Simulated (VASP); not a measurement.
Wanted: the native input for a VASP 6.6.1 run.

```yaml
Task: single point
Functional: PBEsol
Potentials_or_basis: VASP PAW PBE potentials, release 64 (Li_sv, Mg)
Cutoff: 520 eV
k_mesh: 21 × 21 × 10
Occupations: gaussian, width 0.15 eV
Spin: no spin polarisation
Dipole_correction: no
Further_INCAR_settings: ALGO = Normal; EDIFF = 1e-06; NBANDS = 10
```

The structure of LiMg lies in POSCAR:

```
LiMg
1.0
    2.9252081596      0.0000000000      0.0000000000
   -1.4626040798      2.5333045776      0.0000000000
    0.0000000000      0.0000000000      5.6749753786
Li Mg
1 1
Direct
    0.0000000000      0.0000000000      0.0000000000
    0.6666666667      0.3333333333      0.5000000000
```

The cell comes from a database or a generator and needn't be the stable form of this composition.

The input as run:

INCAR

```
SYSTEM = LiMg
  PREC = Accurate
  ENCUT = 520
  EDIFF = 1E-6
  ISMEAR = 0
  SIGMA = 0.15
  LREAL = .FALSE.
  LASPH = .TRUE.
  NELM = 100
  ALGO = Normal
  ISIF = 2
  LWAVE = .FALSE.
  LCHARG = .FALSE.
  GGA = PS
  NBANDS = 10
```

KPOINTS

```
regular mesh
0
G
  21 21 10
  0 0 0
```

Potentials or basis: VASP PAW PBE potentials, release 64 (Li_sv, Mg).

The run is started by

```console
$ cat potpaw_PBE.64/Li_sv/POTCAR potpaw_PBE.64/Mg/POTCAR > POTCAR
$ mpirun -np 1 vasp_std > vasp.out
```

It gave:

```json
{
  "Band gap on the k mesh": "none (metal or under the smearing width)"
}
```

Run time: 36 s on 1 thread of Intel(R) Xeon(R) Platinum 8559C (Emerald Rapids) (shared host), peak memory 0.26 GiB.
